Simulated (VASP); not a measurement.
# Si (P6_3/mmc) in VASP: a series of runs

Runs on Si. Level: r2SCAN. Tasks: single point.

Program: VASP 6.6.1. These are calculated values, not measurements. Logs are shortened: lines on timing, memory, paths and dates and some standing lists are left out, and cuts for length are marked.

## (1) The cell of the first run

It takes space group P6_3/mmc (No. 194, hexagonal). Conventional cell: a = 3.703 Å, b = 3.703 Å, c = 6.143 Å, α = 90.00°, β = 90.00°, γ = 120.00°. Within 3.0 Å of Si (site symmetry 3m) lie 4 Si at 2.28 to 2.29 Å.

## (2) Single point, r2SCAN

The input, POSCAR:

```
Si
1.0
    3.7025266020      0.0000000000      0.0000000000
   -1.8512633010      3.2064820956      0.0000000000
    0.0000000000      0.0000000000      6.1429916815
Si
4
Direct
    0.3333333333      0.6666666667      0.0635246424
    0.6666666667      0.3333333333      0.5635246424
    0.3333333333      0.6666666667      0.4364753576
    0.6666666667      0.3333333333      0.9364753576
```

The input, INCAR.step1:

```
PREC = Accurate ; ENCUT = 520
ISMEAR = 0 ; SIGMA = 0.02
LREAL = False ; LASPH = True
NELM = 60 ; NBANDS = 16
GGA = PE ; ALGO = Normal
EDIFF = 1E-4 ; LWAVE = True
LCHARG = False
```

The input, INCAR.step2:

```
PREC = Accurate ; ENCUT = 520
EDIFF = 1E-6 ; ISMEAR = 0
SIGMA = 0.02 ; LREAL = False
LASPH = True ; NELM = 60
ALGO = Normal ; ISIF = 2
LWAVE = False ; LCHARG = False
METAGGA = R2SCAN ; LMIXTAU = True
NBANDS = 16 ; ISTART = 1
```

The input, KPOINTS:

```
Automatic mesh
0
Gamma
  12 12 6
```

Potentials or basis: VASP PAW PBE potentials, release 64 (Si).

On the command line:

```sh
$ cat potpaw_PBE.64/Si/POTCAR > POTCAR
$ cp INCAR.step1 INCAR
$ mpirun -np 1 vasp_std > vasp.out
$ cp INCAR.step2 INCAR
$ mpirun -np 1 vasp_std > vasp.out
```

OUTCAR:

```text
PREC = Accurate
   ENCUT = 520
   EDIFF = 1E-6
   ISMEAR = 0
   LREAL = False
   LASPH = True
   NELM = 60
   ISIF = 2
   METAGGA = R2SCAN
   ISTART = 1

 ion  position               nearest neighbor table
   1  0.333  0.667  0.064-   4 2.28   4 2.28   4 2.28   3 2.29
   2  0.667  0.333  0.564-   3 2.28   3 2.28   3 2.28   4 2.29
   3  0.333  0.667  0.436-   2 2.28   2 2.28   2 2.28   1 2.29
   4  0.667  0.333  0.936-   1 2.28   1 2.28   1 2.28   2 2.29

  LATTYP: Found a hexagonal cell.
 ALAT       =     3.7025266020
 C/A-ratio  =     1.6591350561

  Lattice vectors:

 A1 = (   3.7025266020,   0.0000000000,   0.0000000000)
 A2 = (  -1.8512633010,   3.2064820956,   0.0000000000)
 A3 = (   0.0000000000,   0.0000000000,   6.1429916815)

Analysis of symmetry for initial positions (statically):
=====================================================================
 Subroutine PRICEL returns:
 Original cell was already a primitive cell.

 Routine SETGRP: Setting up the symmetry group for a
 hexagonal supercell.

 Subroutine GETGRP returns: Found 24 space group operations
 (whereof 12 operations were pure point group operations)
 out of a pool of 24 trial point group operations.

The static configuration has the point symmetry D_3d.
 The point group associated with its full space group is D_6h.

Analysis of symmetry for dynamics (positions and initial velocities):
=====================================================================
 Subroutine PRICEL returns:
 Original cell was already a primitive cell.

 Routine SETGRP: Setting up the symmetry group for a
 hexagonal supercell.

 Subroutine GETGRP returns: Found 24 space group operations
 (whereof 12 operations were pure point group operations)
 out of a pool of 24 trial point group operations.

The dynamic configuration has the point symmetry D_3d.
 The point group associated with its full space group is D_6h.

 Subroutine INISYM returns: Found 24 space group operations
 (whereof 12 operations are pure point group operations),
 and found     1 'primitive' translations

----------------------------------------------------------------------------------------

                                     Primitive cell

  volume of cell :      72.9301

  direct lattice vectors                    reciprocal lattice vectors
     3.702526602  0.000000000  0.000000000     0.270085838  0.155934131  0.000000000
    -1.851263301  3.206482096  0.000000000     0.000000000  0.311868263  0.000000000
     0.000000000  0.000000000  6.142991681     0.000000000  0.000000000  0.162787132

  length of vectors
     3.702526602  3.702526602  6.142991681     0.311868263  0.311868263  0.162787132

  position of ions in fractional coordinates (direct lattice)
     0.333333333  0.666666667  0.063524642
     0.666666667  0.333333333  0.563524642
     0.333333333  0.666666667  0.436475358
     0.666666667  0.333333333  0.936475358

  ion indices of the primitive-cell ions
   primitive index   ion index
                 1           1
                 2           2
                 3           3
                 4           4

----------------------------------------------------------------------------------------

 KPOINTS: Automatic mesh

Automatic generation of k-mesh.
 Grid dimensions read from file:
 generate k-points for:   12   12    6

 Generating k-lattice:

  Cartesian coordinates                     Fractional coordinates (reciprocal lattice)
     0.022507153  0.012994511  0.000000000     0.083333333  0.000000000  0.000000000
     0.000000000  0.025989022  0.000000000     0.000000000  0.083333333  0.000000000
     0.000000000  0.000000000  0.027131189     0.000000000  0.000000000  0.166666667

  Length of vectors
     0.025989022  0.025989022  0.027131189

  Shift w.r.t. Gamma in fractional coordinates (k-lattice)
     0.000000000  0.000000000  0.000000000

 Subroutine IBZKPT returns following result:
 ===========================================

 Found     76 irreducible k-points:

 Following reciprocal coordinates:
            Coordinates               Weight
  0.000000  0.000000  0.000000      1.000000
  0.083333  0.000000  0.000000      6.000000
  0.166667  0.000000  0.000000      6.000000
  0.250000  0.000000  0.000000      6.000000
  0.333333  0.000000  0.000000      6.000000
  0.416667  0.000000  0.000000      6.000000
[... 16 lines left out ...]
  0.250000  0.000000  0.166667     12.000000
  0.333333  0.000000  0.166667     12.000000
 [... further k-points ...]
   k-points           NKPTS =     76   k-points in BZ     NKDIM =     76   number of bands    NBANDS=     16
   number of dos      NEDOS =    301   number of ions     NIONS =      4
   total plane-waves  NPLWV =  37632
   dimension x,y,z NGX =    28 NGY =   28 NGZ =   48
   dimension x,y,z NGXF=    56 NGYF=   56 NGZF=   96
   ions per type =               4
   NGX,Y,Z   is equivalent  to a cutoff of  12.57, 12.57, 12.99 a.u.
   NGXF,Y,Z  is equivalent  to a cutoff of  25.14, 25.14, 25.98 a.u.
 SYSTEM =  unknown system
   PREC   = accura    normal or accurate (medium, high low for compatibility)
   ISTART =      1    job   : 0-new  1-cont  2-samecut
   ICHARG =      0    charge: 1-file 2-atom 10-const
   ISPIN  =      1    spin polarized calculation?
   LNONCOLLINEAR =      F non collinear calculations
   LSORBIT =      F    spin-orbit coupling
   LASPH  =      T    aspherical Exc in radial PAW
   ENCUT  =  520.0 eV  38.22 Ry    6.18 a.u.   6.88  6.88 11.42*2*pi/ulx,y,z
   NELM   =     60;   NELMIN=  2; NELMDL=  0     # of ELM steps
   EDIFF  = 0.1E-05   stopping-criterion for ELM
   LREAL  =      F    real-space projection
   EDIFFG = 0.1E-04   stopping-criterion for IOM
   NSW    =      0    number of steps for IOM
   IBRION =     -1    ionic relax: 0-MD 1-quasi-New 2-CG
   NFREE  =      0    steps in history (QN), initial steepest desc. (CG)
   ISIF   =      2    stress and relaxation
   ISYM   =      2    0-nonsym 1-usesym 2-fastsym
   POTIM  = 0.5000    time-step for ionic-motion
   TEBEG  =    0.0;   TEEND  =   0.0 temperature during run
   PSTRESS=    0.0 pullay stress
   NELECT =      16.0000    total number of electrons
   NUPDOWN=      -1.0000    fix difference up-down
   EMIN   =  10.00;   EMAX   =-10.00  energy-range for DOS
   EFERMI =   0.00;   METHOD = LEGACY
   ISMEAR =     0;   SIGMA  =   0.02  broadening in eV -4-tet -1-fermi 0-gaus
   EFERMI_NEDOS =   21; number of points for ismear=-14 and -15
   IALGO  =     38    algorithm
   IMIX   =      4    mixing-type and parameters
     AMIX     =   0.40;   BMIX     =  1.00
     AMIX_MAG =   1.60;   BMIX_MAG =  1.00
  volume/ion in A,a.u.               =      18.23       123.04
  Fermi-wavevector in a.u.,A,eV,Ry     =   0.987368  1.865856 13.264268  0.974896
  Thomas-Fermi vector in A             =   2.118817
   LORBIT       =      0    0 simple, 1 ext, 2 COOP (PROOUT), +10 PAW based schemes
   METAGGA = R2SCAN    functional components
   LHFCALC =     F    Hartree Fock is set to
   AEXX    =    0.0000 exact exchange contribution
   IVDW    =     0    specifies the selected vdW correction
   LEPSILON=     F    determine dielectric tensor
   LRPA    =     F    only Hartree local field effects (RPA)
 non-spin polarized calculation
 Gauss-broadening in eV      SIGMA  =   0.02
  energy-cutoff  :      520.00
  volume of cell :       72.93
 maximum number of plane-waves:      1988
 NGX is ok and might be reduce to    28
   NGX = 13   NGY = 13   NGZ = 23

 number of electron      16.0000001 magnetization

 Free energy of the ion-electron system (eV)
  ---------------------------------------------------
  ext. energy  EPLUGINS =         0.00000000
  ---------------------------------------------------
  free energy    TOTEN  =       -34.79574013 eV

  energy without entropy =      -34.79574013  energy(sigma->0) =      -34.79574013

 E-fermi :   7.2381     XC(G=0): -10.2306

 val. band max:        7.0797946969   @ k =   0.0000   0.0000   0.0000
 cond. band min:       7.4657203162   @ k =   0.5000   0.0000   0.0000
 fundamental gap:      0.3859256192
 Fermi energy:         7.2380664384

 k-point     1 :       0.0000    0.0000    0.0000
  band No.  band energies     occupation
      1      -6.5040      2.00000
      2      -3.8520      2.00000
      3      -1.0663      2.00000
      4       5.3118      2.00000
      5       5.3118      2.00000
      6       6.5733      2.00000
[... 8 lines left out ...]
     15      12.4619      0.00000
     16      13.2199      0.00000

 k-point     2 :       0.0833    0.0000    0.0000
  band No.  band energies     occupation
      1      -6.4113      2.00000
      2      -3.7577      2.00000
      3      -1.0068      2.00000
      4       4.5844      2.00000
      5       5.1093      2.00000
      6       6.4391      2.00000
[... 8 lines left out ...]
     15      12.6740      0.00000
     16      13.0072      0.00000

 k-point     3 :       0.1667    0.0000    0.0000
  band No.  band energies     occupation
      1      -6.1354      2.00000
      2      -3.4765      2.00000
      3      -0.8522      2.00000
      4       3.2432      2.00000
      5       4.6663      2.00000
      6       5.1669      2.00000
[... 8 lines left out ...]
     15      12.9172      0.00000
     16      12.9218      0.00000

 k-point     4 :       0.2500    0.0000    0.0000
  band No.  band energies     occupation
      1      -5.6840      2.00000
      2      -3.0149      2.00000
      3      -0.7223      2.00000
      4       1.9985      2.00000
      5       3.7227      2.00000
      6       4.2053      2.00000
[... 8 lines left out ...]
     15      13.4247      0.00000
     16      14.2545      0.00000
[... 324 lines left out ...]
 k-point    22 :       0.1667    0.0000    0.1667
  band No.  band energies     occupation
      1      -6.0337      2.00000
      2      -3.8753      2.00000
      3      -0.2808      2.00000
      4       3.3463      2.00000
      5       4.6983      2.00000
      6       4.7490      2.00000
[... 8 lines left out ...]
     15      12.6557      0.00000
     16      13.2005      0.00000

 k-point    23 :       0.2500    0.0000    0.1667
  band No.  band energies     occupation
      1      -5.5830      2.00000
      2      -3.4265      2.00000
      3      -0.1962      2.00000
      4       2.1573      2.00000
      5       3.3351      2.00000
      6       4.2891      2.00000
[... 8 lines left out ...]
     15      13.5532      0.00000
     16      14.0228      0.00000

 k-point    24 :       0.3333    0.0000    0.1667
  band No.  band energies     occupation
      1      -4.9783      2.00000
      2      -2.8353      2.00000
      3      -0.6005      2.00000
      4       1.6756      2.00000
      5       1.9916      2.00000
      6       3.9203      2.00000
[... 8 lines left out ...]
     15      14.7706      0.00000
     16      15.2386      0.00000

 [... further k-points ...]
[... 5 lines left out ...]
  --------------------------------------------------------------------------------------
  -------------------------------------------------------------------------------------
  Total        5.3397808      5.3397808      5.3271853      0.0000000      0.0000000      0.0000000
  in kB      117.3078505    117.3078505    117.0311446      0.0000000      0.0000000      0.0000000
  external PRESSURE =     117.2156152 kB  Pullay stress =       0.0000000 kB

 VOLUME and BASIS-vectors are now :
 -----------------------------------------------------------------------------
  energy-cutoff  :      520.00
  volume of cell :       72.93
      direct lattice vectors                 reciprocal lattice vectors
     3.702526602  0.000000000  0.000000000     0.270085838  0.155934131  0.000000000
    -1.851263301  3.206482096  0.000000000     0.000000000  0.311868263  0.000000000
     0.000000000  0.000000000  6.142991681     0.000000000  0.000000000  0.162787132

 POSITION                                       TOTAL-FORCE (eV/Angst)
 -----------------------------------------------------------------------------------
     -0.00000      2.13765      0.39023         0.000000      0.000000     -0.001021
      1.85126      1.06883      3.46173         0.000000     -0.000000     -0.001021
     -0.00000      2.13765      2.68126         0.000000      0.000000      0.001021
      1.85126      1.06883      5.75276        -0.000000     -0.000000      0.001021
 -----------------------------------------------------------------------------------
    total drift:                               -0.000000      0.000000     -0.000000

  FREE ENERGIE OF THE ION-ELECTRON SYSTEM (eV)
  ---------------------------------------------------
  free  energy   TOTEN  =       -34.7957401347 eV

  energy  without entropy=      -34.7957401347  energy(sigma->0) =      -34.79574013
```

It took 2.6 min on 1 thread of Intel Xeon Platinum 8488C (Sapphire Rapids), shared host; peak memory 0.22 GiB.

Results:

```
Free energy            : -34.7957 eV
Pressure               : 11.7 GPa
Band gap on the k mesh : 0.39 eV, indirect (least direct gap 1.68 eV)
```

Caveat: the PAW data sets were made with another functional, which shifts forces and pressure a little.

## (3) Single point, r2SCAN

This run uses another cell than the first one, of 19.41 Å³/atom, 1.064 times its volume.

The input, POSCAR:

```
Si
1.0
    3.7815639607      0.0000000000      0.0000000000
   -1.8907819804      3.2749304560      0.0000000000
    0.0000000000      0.0000000000      6.2680572315
Si
4
Direct
    0.3333333333      0.6666666667      0.0632991862
    0.6666666667      0.3333333333      0.5632991862
    0.3333333333      0.6666666667      0.4367008138
    0.6666666667      0.3333333333      0.9367008138
```

The input, INCAR.step1:

```
SYSTEM = Si
ALGO = Normal ; EDIFF = 1E-4
ENCUT = 520 ; GGA = PE
ISMEAR = 0 ; LASPH = .True.
LCHARG = .False. ; LREAL = .False.
LWAVE = .True. ; NBANDS = 16
NELM = 100 ; PREC = Accurate
SIGMA = 0.02
```

The input, INCAR.step2:

```
SYSTEM = Si
ALGO = Normal ; EDIFF = 1E-6
ENCUT = 520 ; ISIF = 2
ISMEAR = 0 ; ISTART = 1
LASPH = .True. ; LCHARG = .False.
LMIXTAU = .True. ; LREAL = .False.
LWAVE = .False. ; METAGGA = R2SCAN
NBANDS = 16 ; NELM = 100
PREC = Accurate ; SIGMA = 0.02
```

The input, KPOINTS:

```
k-points
0
Gamma
  12 12 6
  0 0 0
```

Potentials or basis: VASP PAW PBE potentials, release 64 (Si).

On the command line:

```sh
$ cat potpaw_PBE.64/Si/POTCAR > POTCAR
$ cp INCAR.step1 INCAR
$ mpirun -np 1 vasp_std > vasp.out
$ cp INCAR.step2 INCAR
$ mpirun -np 1 vasp_std > vasp.out
```

It took 2.7 min on 1 thread of Intel Xeon Platinum 8488C (Sapphire Rapids), shared host; peak memory 0.22 GiB.

The run converged. Its results:

```
Free energy            : -35.0165 eV
Pressure               : 3.8 GPa
Largest force          : 0.005 eV/Å
Band gap on the k mesh : 0.54 eV, indirect (least direct gap 1.50 eV)
```

Forces on the atoms (eV/Å):
```
Si   0.000  0.000 -0.005
Si   0.000  0.000 -0.005
Si   0.000  0.000  0.005
Si   0.000  0.000  0.005
```

Stress tensor (GPa, compression positive):
```
3.80 0.00 0.00
0.00 3.80 0.00
0.00 0.00 3.66
```

Levels at points of the mesh, in eV from the valence-band top:
```tsv
k point	band 4	band 5	band 6	band 7	band 8	band 9	band 10	band 11	band 12	band 13
(0.00, 0.00, 0.00)	-1.66	-1.66	-0.43	0.00	0.00	1.50	2.15	2.15	2.55	4.48
(0.50, 0.00, 0.00)	-6.35	-5.07	-3.34	-3.26	-1.58	0.54	2.69	3.16	3.30	4.89
(0.00, 0.00, 0.50)	-4.53	-1.02	-1.02	-1.02	-1.02	2.27	2.27	3.19	3.19	3.19
(0.50, 0.00, 0.50)	-7.75	-2.69	-2.69	-2.65	-2.65	1.14	1.14	1.81	1.81	6.04
```

Caveat: the PAW data sets were made with another functional, which shifts forces and pressure a little.

## (4) Single point, r2SCAN

This run uses another cell than the first one, of 19.41 Å³/atom, 1.064 times its volume.

POSCAR is that of step 3.

The input, INCAR.step1:

```
PREC = Accurate
ENCUT = 520
ISMEAR = 0
SIGMA = 0.02
LREAL = False
LASPH = True
NELM = 100
NBANDS = 16
GGA = PE
ALGO = Normal
EDIFF = 1E-4
LWAVE = True
LCHARG = False
```

The input, INCAR.step2:

```
PREC = Accurate
ENCUT = 520
EDIFF = 1E-6
ISMEAR = 0
SIGMA = 0.02
LREAL = False
LASPH = True
NELM = 100
ALGO = Normal
ISIF = 2
LWAVE = False
LCHARG = True
METAGGA = R2SCAN
LMIXTAU = True
LELF = True
LVHAR = True
NBANDS = 16
ISTART = 1
```

The input, KPOINTS:

```
regular mesh
0
Gamma
  12 12 6
```

On the command line:

```sh
$ cat potpaw_PBE.64/Si/POTCAR > POTCAR
$ cp INCAR.step1 INCAR
$ mpirun -np 1 vasp_std > vasp.out
$ cp INCAR.step2 INCAR
$ mpirun -np 1 vasp_std > vasp.out
```

Run time: 2.4 min. Hardware: 1 thread of Intel Xeon Platinum 8488C (Sapphire Rapids), shared host; peak memory 0.22 GiB.

Results (log left out):

| Property | Result |
| --- | --- |
| Free energy | -35.0165 eV |
| Pressure | 3.8 GPa |
| Largest force | 0.005 eV/Å |
| Band gap on the k mesh | 0.54 eV, indirect (least direct gap 1.50 eV) |

Forces on the atoms (eV/Å):
```
Si   0.000  0.000 -0.005
Si   0.000  0.000 -0.005
Si   0.000  0.000  0.005
Si   0.000  0.000  0.005
```

Stress tensor (GPa, compression positive):
```
3.80 0.00 0.00
0.00 3.80 0.00
0.00 0.00 3.66
```

Levels at points of the mesh, in eV from the valence-band top:
```
           k point  band 6  band 7  band 8  band 9  band 10  band 11
(0.00, 0.00, 0.00)   -0.43    0.00    0.00    1.50     2.15     2.15
(0.50, 0.00, 0.00)   -3.34   -3.26   -1.58    0.54     2.69     3.16
(0.00, 0.00, 0.50)   -1.02   -1.02   -1.02    2.27     2.27     3.19
(0.50, 0.00, 0.50)   -2.69   -2.65   -2.65    1.14     1.14     1.81
```

Caveat: the PAW data sets were made with another functional, which shifts forces and pressure a little. A k mesh can miss the band edges.

(Part 1 of 2 ends here.)
